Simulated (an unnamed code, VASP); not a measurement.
# Cross-check of MgF2 (Sellaite) between VASP and the unnamed code

Aim: how closely do two programs agree when they are given the same cell, functional and k mesh? The cell is taken from a series of runs on this material, whose earlier steps may have relaxed, scaled, displaced or heated it; both programs get it as it stands.

Method: plane waves, with VASP 6.6.1 beside it; HSE06, in the unnamed code.

### 1. The structure

Symmetry: P4_2/mnm, No. 136, tetragonal system. Conventional cell: a = 4.698 Å, b = 4.698 Å, c = 3.093 Å, α = 90.00°, β = 90.00°, γ = 90.00°. Nearest to Mg lie 6 F at 2.02 Å. F has 3 Mg at 2.02 Å nearest. Farther neighbours and most contacts between anions are not listed.

Coordinates:

```
Mg F
1.0
     4.69767    0.00000    0.00000
     0.00000    4.69767    0.00000
     0.00000    0.00000    3.09298
Mg F
2 4
Cartesian
  0.0000 0.0000 0.0000
  2.3488 2.3488 1.5465
  1.4260 1.4260 0.0000
  0.9228 3.7749 1.5465
  3.2716 3.2716 0.0000
  3.7749 0.9228 1.5465
```

### 2. VASP: single point, HSE06

With cell and atoms fixed, the geometry can't cause a difference; cores, projectors, grids and the points listed under the comparison can.

Lines of VASP's logs that name or quote its potential files are left out.

The run reads the wave functions of an earlier VASP run, which isn't shown here.

Input file INCAR:

```
SYSTEM = MgF2
PREC = Accurate
ENCUT = 520
EDIFF = 1E-06
NELM = 100
ISMEAR = 0
SIGMA = 0.01
LREAL = .FALSE.
ALGO = Normal
LHFCALC = .TRUE.
AEXX = 0.25
GGA = PE
HFSCREEN = 0.208
LASPH = .TRUE.
NBANDS = 22
PRECFOCK = Fast
LORBIT = 11
LWAVE = .FALSE.
LCHARG = .FALSE.
KPAR = 8
ISIF = 2
```

Input file POSCAR:

```
MgF2
1.0
    4.6976714937      0.0000000000      0.0000000000
    0.0000000000      4.6976714937      0.0000000000
    0.0000000000      0.0000000000      3.0929766889
Mg F
2 4
Direct
    0.0000000000      0.0000000000      0.0000000000
    0.5000000000      0.5000000000      0.5000000000
    0.3035622336      0.3035622336      0.0000000000
    0.1964377664      0.8035622336      0.5000000000
    0.6964377664      0.6964377664      0.0000000000
    0.8035622336      0.1964377664      0.5000000000
```

Input file KPOINTS:

```
Automatic mesh
0
Gamma
4 4 6
0 0 0
```

The projector-augmented-wave data sets are Mg and F (PBE family, release 64).

Launch:

```bash
$ mpirun -np 8 vasp_std
```

Numbers of over 12 decimals in the logs are rounded to 6 here.

Log:

```text
[banner, memory and clock lines left out]
running    8 mpi-ranks, on    1 nodes
 distrk:  each k-point on    1 cores,    8 groups
 distr:  one band on    1 cores,    1 groups

 POSCAR found type information on POSCAR MgF
 POSCAR found :  2 types and       6 ions
|                                                                             |
|           W    W    AA    RRRRR   N    N  II  N    N   GGGG   !!!           |
|           W    W   A  A   R    R  NN   N  II  NN   N  G    G  !!!           |
|           W    W  A    A  R    R  N N  N  II  N N  N  G       !!!           |
|           W WW W  AAAAAA  RRRRR   N  N N  II  N  N N  G  GGG   !            |
|           WW  WW  A    A  R   R   N   NN  II  N   NN  G    G                |
|           W    W  A    A  R    R  N    N  II  N    N   GGGG   !!!           |
|                                                                             |
|     For optimal performance we recommend to set                             |
|       NCORE = 2 up to number-of-cores-per-socket                            |
|     NCORE specifies how many cores store one orbital (NPAR=cpu/NCORE).      |
|     This setting can greatly improve the performance of VASP for DFT.       |
|     The default, NCORE=1 might be grossly inefficient on modern             |
|     multi-core architectures or massively parallel machines. Do your        |
|     Unfortunately you need to use the default for GW and RPA                |
|     calculations (for HF NCORE is supported but not extensively tested      |
|     yet).                                                                   |
|                                                                             |

 LDA part: xc-table for (Slater+PW92), standard interpolation
 found WAVECAR, reading the header
 POSCAR, INCAR and KPOINTS ok, starting setup
 FFT: planning ... GRIDC
 FFT: planning ... GRID_SOFT
 FFT: planning ... GRID
 reading WAVECAR
 the WAVECAR file was read successfully
 initial charge from wavefunction
 entering main loop
       N       E                     dE             d eps       ncg     rms          rms(c)
DAV:   1    -0.382845797447E+02   -0.38285E+02   -0.55097E-01  1056   0.701E+00    0.608E-01
DAV:   2    -0.382831751281E+02    0.14046E-02   -0.19403E-02  1278   0.110E+00    0.356E-01
DAV:   3    -0.382808223797E+02    0.23527E-02   -0.61193E-03  1272   0.563E-01    0.237E-01
DAV:   4    -0.382805357640E+02    0.28662E-03   -0.33439E-04  1266   0.129E-01    0.155E-01
DAV:   5    -0.382803583314E+02    0.17743E-03   -0.75228E-05  1248   0.991E-02    0.851E-02
DAV:   6    -0.382803058158E+02    0.52516E-04   -0.28682E-05  1230   0.614E-02    0.469E-02
DAV:   7    -0.382802888749E+02    0.16941E-04   -0.63018E-06  1266   0.280E-02    0.276E-02
DAV:   8    -0.382802835892E+02    0.52858E-05   -0.27902E-06  1060   0.166E-02    0.167E-02
DAV:   9    -0.382802821690E+02    0.14201E-05   -0.11035E-06   816   0.110E-02    0.102E-02
DAV:  10    -0.382802818431E+02    0.32588E-06   -0.43684E-07   690   0.753E-03
   1 F= -.38280282E+02 E0= -.38280282E+02  d E =-.115006E-11
```

Hardware: 8 MPI ranks of Intel Xeon 6975P-C (Granite Rapids), shared host.

Parts of OUTCAR (step 2):

```text
ion  position               nearest neighbor table
   1  0.000  0.000  0.000-   3 2.02   5 2.02   4 2.02   6 2.02   4 2.02   6 2.02
   2  0.500  0.500  0.500-   4 2.02   6 2.02   5 2.02   3 2.02   3 2.02   5 2.02
   3  0.304  0.304  0.000-   1 2.02   2 2.02   2 2.02
   4  0.196  0.804  0.500-   2 2.02   1 2.02   1 2.02
   5  0.696  0.696  0.000-   1 2.02   2 2.02   2 2.02
   6  0.804  0.196  0.500-   2 2.02   1 2.02   1 2.02

  LATTYP: Found a simple tetragonal cell.
 ALAT       =     4.6976714937
 C/A-ratio  =     0.6584063388

 Subroutine GETGRP returns: Found 16 space group operations
 (whereof  8 operations were pure point group operations)

The static configuration has the point symmetry D_2h.
 The point group associated with its full space group is D_4h.

 Found     24 irreducible k-points:

   k-points           NKPTS =     24   k-points in BZ     NKDIM =     96   number of bands    NBANDS=     22

   dimension x,y,z NGX =    36 NGY =   36 NGZ =   24
   dimension x,y,z NGXF=    72 NGYF=   72 NGZF=   48

   ENCUT  =  520.0 eV  38.22 Ry    6.18 a.u.   8.73  8.73  5.75*2*pi/ulx,y,z

   NELECT =      32.0000    total number of electrons

 k-points in reciprocal lattice and weights: Automatic mesh
   0.00000000  0.00000000  0.00000000       0.010
   0.25000000  0.00000000  0.00000000       0.042
   0.50000000  0.00000000  0.00000000       0.021
   0.25000000  0.25000000  0.00000000       0.042
   0.50000000  0.25000000  0.00000000       0.042
   0.50000000  0.50000000  0.00000000       0.010
   0.00000000  0.00000000  0.16666667       0.021
   0.25000000  0.00000000  0.16666667       0.083
   0.50000000  0.00000000  0.16666667       0.042
[...]
0.50000000  0.25000000  0.50000000       0.042
   0.50000000  0.50000000  0.50000000       0.010

  exchange ACFDT corr.  =         0.00000000  see jH, gK, PRB 81, 115126

 average (electrostatic) potential at core
       1 -34.2778       2 -34.2778       3 -70.4771       4 -70.4771       5 -70.4771
       6 -70.4771

 E-fermi :  -3.2022

 k-point     1 :       0.0000    0.0000    0.0000
  band No.  band energies     occupation
    ...
     12      -4.3923      2.00000
     13      -3.9101      2.00000
     14      -3.5253      2.00000
     15      -3.5253      2.00000
     16      -3.2443      2.00000
     17       5.8212      0.00000
     18      11.0905      0.00000
     19      11.0905      0.00000
     20      12.5798      0.00000
     21      13.3052      0.00000
    ...

 k-point     2 :       0.2500    0.0000    0.0000
  band No.  band energies     occupation
    ...
     12      -4.3223      2.00000
     13      -4.0053      2.00000
     14      -3.9806      2.00000
     15      -3.5718      2.00000
     16      -3.3847      2.00000
     17       6.5539      0.00000
     18      10.0625      0.00000
     19      11.4765      0.00000
     20      12.7260      0.00000
     21      13.8977      0.00000
    ...

 k-point     3 :       0.5000    0.0000    0.0000
  band No.  band energies     occupation
    ...
     12      -4.5436      2.00000
     13      -4.1519      2.00000
     14      -4.1519      2.00000
     15      -3.6026      2.00000
     16      -3.6026      2.00000
     17       8.2408      0.00000
     18       8.2408      0.00000
     19      12.3352      0.00000
     20      12.3352      0.00000
     21      14.4402      0.00000
    ...

  Total       -1.5867456     -1.5867456     -1.8477320      0.0000000      0.0000000      0.0000000
  in kB      -37.2456833    -37.2456833    -43.3718180      0.0000000      0.0000000      0.0000000
  external PRESSURE =     -39.2877282 kB  Pullay stress =       0.0000000 kB

  energy-cutoff  :      520.00
  volume of cell :       68.26
      direct lattice vectors                 reciprocal lattice vectors
     4.697671494  0.000000000  0.000000000     0.212871420  0.000000000  0.000000000
     0.000000000  4.697671494  0.000000000     0.000000000  0.212871420  0.000000000
     0.000000000  0.000000000  3.092976689     0.000000000  0.000000000  0.323313138

 POSITION                                       TOTAL-FORCE (eV/Angst)
 -----------------------------------------------------------------------------------
      0.00000      0.00000      0.00000         0.000000      0.000000      0.000000
      2.34884      2.34884      1.54649         0.000000      0.000000      0.000000
      1.42604      1.42604      0.00000         0.032072      0.032072     -0.000000
      0.92280      3.77487      1.54649        -0.032072      0.032072     -0.000000
      3.27164      3.27164      0.00000        -0.032072     -0.032072      0.000000
      3.77487      0.92280      1.54649         0.032072     -0.032072      0.000000
 -----------------------------------------------------------------------------------
    total drift:                                0.000318      0.000844      0.000276

  FREE ENERGIE OF THE ION-ELECTRON SYSTEM (eV)
  ---------------------------------------------------
  free  energy   TOTEN  =       -38.2802818431 eV

  energy  without entropy=      -38.2802818431  energy(sigma->0) =      -38.28028184

 total charge
# of ion       s       p       d       tot
------------------------------------------
    1        0.112   0.141   0.066   0.320
    2        0.112   0.141   0.066   0.320
    3        1.739   4.451   0.000   6.190
    4        1.739   4.451   0.000   6.190
    5        1.739   4.451   0.000   6.190
    6        1.739   4.451   0.000   6.190
--------------------------------------------------
tot          7.179  18.086   0.133  25.398

[... 3 further parts left out ...]
```

The run ends at a pressure of -3.93 GPa, with forces up to 0.045 eV/Å.

(Part 1 of 2 ends here.)

[Lines on the potential files, build, host, timing and source positions are cut from VASP's logs without a mark.]

[Logs are printed without paths, hosts, clocks, repeated set-up lines and the standing remarks that a program may print on its own settings, such as how far it seeks lower states.]

[Hosts, paths, dates, database ids (printed as entryN), source tags and the programs' standing remarks are cut or masked in the printed files.]

[VASP runs that did not converge can be left out without a line of their own.]
